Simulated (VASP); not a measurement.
# ZrAu (P4/mmm) in VASP: further runs, part 2 of 2

VASP 6.6.1. Earlier steps stand in the parts before.

## Step 3: Single point, r2SCAN (biaxial strain in the a-b plane, c and atoms relaxed: -1.5 %)

Contents of POSCAR:

```
ZrAu
1.0
    3.0455970810      0.0000000000      0.0000000000
    0.0000000000      3.0455970810      0.0000000000
    0.0000000000      0.0000000000      4.1516756403
Zr Au
1 1
Direct
    0.0000000000      0.0000000000      0.0000000000
    0.5000000000      0.5000000000      0.5000000000
```

Contents of INCAR.step1:

```
SYSTEM = ZrAu
PREC = Accurate
ENCUT = 520
ISMEAR = 0
SIGMA = 0.1
LREAL = .FALSE.
LASPH = .TRUE.
NELM = 100
NBANDS = 18
GGA = PE
ALGO = Normal
EDIFF = 1E-4
LWAVE = .TRUE.
LCHARG = .FALSE.
```

Contents of INCAR.step2:

```
SYSTEM = ZrAu
PREC = Accurate
ENCUT = 520
EDIFF = 1E-7
ISMEAR = 0
SIGMA = 0.1
LREAL = .FALSE.
LASPH = .TRUE.
NELM = 100
ALGO = Normal
ISIF = 2
LWAVE = .FALSE.
LCHARG = .FALSE.
METAGGA = R2SCAN
LMIXTAU = .TRUE.
NBANDS = 18
ISTART = 1
```

Contents of KPOINTS:

```
regular mesh
0
G
  14 14 10
  0 0 0
```

Potentials or basis: VASP PAW PBE potentials, release 64 (Zr_sv, Au).

The run is started by

```bash
cat potpaw_PBE.64/Zr_sv/POTCAR potpaw_PBE.64/Au/POTCAR > POTCAR
cp INCAR.step1 INCAR
mpirun -np 1 vasp_std > vasp.out
cp INCAR.step2 INCAR
mpirun -np 1 vasp_std > vasp.out
```

OUTCAR:

```text
SYSTEM = ZrAu
   PREC = Accurate
   ENCUT = 520
   EDIFF = 1E-7
   ISMEAR = 0
   LREAL = .FALSE.
   LASPH = .TRUE.
   NELM = 100
   ISIF = 2
   METAGGA = R2SCAN
   ISTART = 1

 ion  position               nearest neighbor table
   1  0.000  0.000  0.000-   2 2.99   2 2.99   2 2.99   2 2.99   2 2.99   2 2.99   2 2.99   2 2.99

   2  0.500  0.500  0.500-   1 2.99   1 2.99   1 2.99   1 2.99   1 2.99   1 2.99   1 2.99   1 2.99

  LATTYP: Found a simple tetragonal cell.
 ALAT       =     3.0455970810
 C/A-ratio  =     1.3631729772

  Lattice vectors:

 A1 = (   3.0455970810,   0.0000000000,   0.0000000000)
 A2 = (   0.0000000000,   3.0455970810,   0.0000000000)
 A3 = (   0.0000000000,   0.0000000000,   4.1516756403)

Analysis of symmetry for initial positions (statically):
=====================================================================
 Subroutine PRICEL returns:
 Original cell was already a primitive cell.

 Routine SETGRP: Setting up the symmetry group for a
 simple tetragonal supercell.

 Subroutine GETGRP returns: Found 16 space group operations
 (whereof 16 operations were pure point group operations)
 out of a pool of 16 trial point group operations.

The static configuration has the point symmetry D_4h.

Analysis of symmetry for dynamics (positions and initial velocities):
=====================================================================
 Subroutine PRICEL returns:
 Original cell was already a primitive cell.

 Routine SETGRP: Setting up the symmetry group for a
 simple tetragonal supercell.

 Subroutine GETGRP returns: Found 16 space group operations
 (whereof 16 operations were pure point group operations)
 out of a pool of 16 trial point group operations.

The dynamic configuration has the point symmetry D_4h.

 Subroutine INISYM returns: Found 16 space group operations
 (whereof 16 operations are pure point group operations),
 and found     1 'primitive' translations

----------------------------------------------------------------------------------------

[... 113 lines left out ...]
  volume/ion in A,a.u.               =      19.25       129.94
  Fermi-wavevector in a.u.,A,eV,Ry     =   1.378673  2.605315 25.861136  1.900740
  Thomas-Fermi vector in A             =   2.503713
   LORBIT       =      0    0 simple, 1 ext, 2 COOP (PROOUT), +10 PAW based schemes
   METAGGA = R2SCAN    functional components
   LHFCALC =     F    Hartree Fock is set to
   AEXX    =    0.0000 exact exchange contribution
   IVDW    =     0    specifies the selected vdW correction
   LEPSILON=     F    determine dielectric tensor
   LRPA    =     F    only Hartree local field effects (RPA)
 non-spin polarized calculation
 Gauss-broadening in eV      SIGMA  =   0.10
  energy-cutoff  :      520.00
  volume of cell :       38.51
 maximum number of plane-waves:      1054
 NGX is ok and might be reduce to    24
   NGX = 11   NGY = 11   NGZ = 15

 number of electron      22.9999998 magnetization

 Free energy of the ion-electron system (eV)
  ---------------------------------------------------
  ext. energy  EPLUGINS =         0.00000000
  ---------------------------------------------------
  free energy    TOTEN  =       -74.40588510 eV

  energy without entropy =      -74.39382891  energy(sigma->0) =      -74.39985701

 E-fermi :   9.9250     XC(G=0): -12.9872

 val. band max:        9.9245341193   @ k =   0.4286   0.2857   0.0000
 cond. band min:       9.9256818053   @ k =   0.5000   0.0000   0.3000
 fundamental gap:      0.0011476861
 Fermi energy:         9.9250313461

 k-point     1 :       0.0000    0.0000    0.0000
  band No.  band energies     occupation
      1     -40.8226      2.00000
      2     -18.2480      2.00000
      3     -17.7009      2.00000
      4     -17.7009      2.00000
      5       1.2476      2.00000
      6       3.4209      2.00000
[... 481 lines left out ...]
      5       3.8699      2.00000
      6       4.2426      2.00000
[... 10 lines left out ...]
     17      18.9488      0.00000
     18      19.8697      0.00000

 [... further k-points ...]

------------------------ aborting loop because EDIFF is reached ----------------------------------------

  FORCE on cell =-STRESS in cart. coord.  units (eV):
  Direction    XX          YY          ZZ          XY          YZ          ZX
  --------------------------------------------------------------------------------------
  -------------------------------------------------------------------------------------
  Total        0.4745571      0.4745571     -0.0328194      0.0000000      0.0000000     -0.0000000
  in kB       19.7437990     19.7437990     -1.3654406      0.0000000      0.0000000     -0.0000000
  external PRESSURE =      12.7073858 kB  Pullay stress =       0.0000000 kB

 VOLUME and BASIS-vectors are now :
 -----------------------------------------------------------------------------
  energy-cutoff  :      520.00
  volume of cell :       38.51
      direct lattice vectors                 reciprocal lattice vectors
     3.045597081  0.000000000  0.000000000     0.328342842  0.000000000  0.000000000
     0.000000000  3.045597081  0.000000000     0.000000000  0.328342842  0.000000000
     0.000000000  0.000000000  4.151675640     0.000000000  0.000000000  0.240866601

 POSITION                                       TOTAL-FORCE (eV/Angst)
 -----------------------------------------------------------------------------------
      0.00000      0.00000      0.00000         0.000000      0.000000      0.000000
      1.52280      1.52280      2.07584         0.000000      0.000000      0.000000
 -----------------------------------------------------------------------------------
    total drift:                                0.000000      0.000000     -0.000000

  FREE ENERGIE OF THE ION-ELECTRON SYSTEM (eV)
  ---------------------------------------------------
  free  energy   TOTEN  =       -74.4058850998 eV

  energy  without entropy=      -74.3938289109  energy(sigma->0) =      -74.39985701
```

OUTCAR.step1:

```text
SYSTEM = ZrAu
   PREC = Accurate
   ENCUT = 520
   ISMEAR = 0
   LREAL = .FALSE.
   LASPH = .TRUE.
[... 729 lines left out ...]
      0.00000      0.00000      0.00000         0.000000      0.000000      0.000000
      1.52280      1.52280      2.07584         0.000000      0.000000      0.000000
 -----------------------------------------------------------------------------------
    total drift:                                0.000000      0.000000     -0.000000

  FREE ENERGIE OF THE ION-ELECTRON SYSTEM (eV)
  ---------------------------------------------------
  free  energy   TOTEN  =       -12.7477229465 eV

  energy  without entropy=      -12.7363103919  energy(sigma->0) =      -12.74201667
```

OSZICAR.step1:

```text
N       E                     dE             d eps       ncg     rms          rms(c)
DAV:   1     0.167502925994E+03    0.16750E+03   -0.12341E+04  7776   0.124E+03
DAV:   2    -0.805643733824E+01   -0.17556E+03   -0.17148E+03  9332   0.324E+02
DAV:   3    -0.137297373175E+02   -0.56733E+01   -0.56021E+01 11502   0.508E+01
DAV:   4    -0.138446365974E+02   -0.11490E+00   -0.11456E+00  9538   0.624E+00
DAV:   5    -0.138471352764E+02   -0.24987E-02   -0.24980E-02 10404   0.766E-01    0.137E+01
DAV:   6    -0.129517747689E+02    0.89536E+00   -0.42412E+00  8320   0.147E+01    0.661E+00
DAV:   7    -0.127777747735E+02    0.17400E+00   -0.65931E-01  8964   0.581E+00    0.261E+00
DAV:   8    -0.127486624262E+02    0.29112E-01   -0.10435E-01  8812   0.249E+00    0.112E+00
DAV:   9    -0.127482736161E+02    0.38881E-03   -0.12060E-02  8916   0.882E-01    0.151E-01
DAV:  10    -0.127477136533E+02    0.55996E-03   -0.25229E-03  8674   0.364E-01    0.342E-02
DAV:  11    -0.127477229465E+02   -0.92932E-05   -0.59876E-05  4814   0.679E-02
   1 F= -.12747723E+02 E0= -.12742017E+02  d E =-.114126E-01
```

Run time: 4.6 min. Hardware: 1 thread of Intel Xeon Platinum 8488C (Sapphire Rapids), shared host; peak memory 0.28 GiB.

What came out:

| Item | Value |
| --- | --- |
| Free energy | -74.4059 eV |
| Pressure | 1.3 GPa |
| Band gap on the k mesh | none (metal or under the smearing width) |

Stress tensor (GPa, compression positive):
```
 1.97  0.00  0.00
 0.00  1.97  0.00
 0.00  0.00 -0.14
```

Levels at points of the mesh, in eV from the Fermi level:
| k point | band 8 | band 9 | band 10 | band 11 | band 12 | band 13 | band 14 | band 15 | band 16 | band 17 |
| --- | --- | --- | --- | --- | --- | --- | --- | --- | --- | --- |
| (0.00, 0.00, 0.00) | -4.66 | -4.66 | -3.83 | -0.83 | 0.28 | 2.32 | 4.13 | 4.13 | 5.04 | 9.72 |
| (0.50, 0.00, 0.00) | -4.67 | -4.30 | -3.31 | -1.40 | -1.32 | -0.61 | 2.07 | 3.57 | 7.06 | 9.04 |
| (0.50, 0.50, 0.00) | -6.26 | -2.90 | -1.09 | 1.56 | 1.56 | 2.74 | 2.74 | 3.36 | 6.50 | 6.80 |
| (0.00, 0.00, 0.50) | -4.53 | -4.44 | -4.44 | -3.79 | -1.48 | 1.55 | 2.45 | 2.45 | 4.86 | 13.92 |
| (0.50, 0.00, 0.50) | -4.90 | -4.62 | -1.96 | -0.50 | -0.18 | 0.40 | 3.16 | 4.14 | 4.18 | 6.64 |
| (0.50, 0.50, 0.50) | -4.34 | -3.00 | -2.90 | -1.88 | -1.88 | 2.46 | 3.34 | 6.51 | 8.63 | 8.63 |

Caveat: the PAW data sets were made with another functional, which shifts forces and pressure a little.
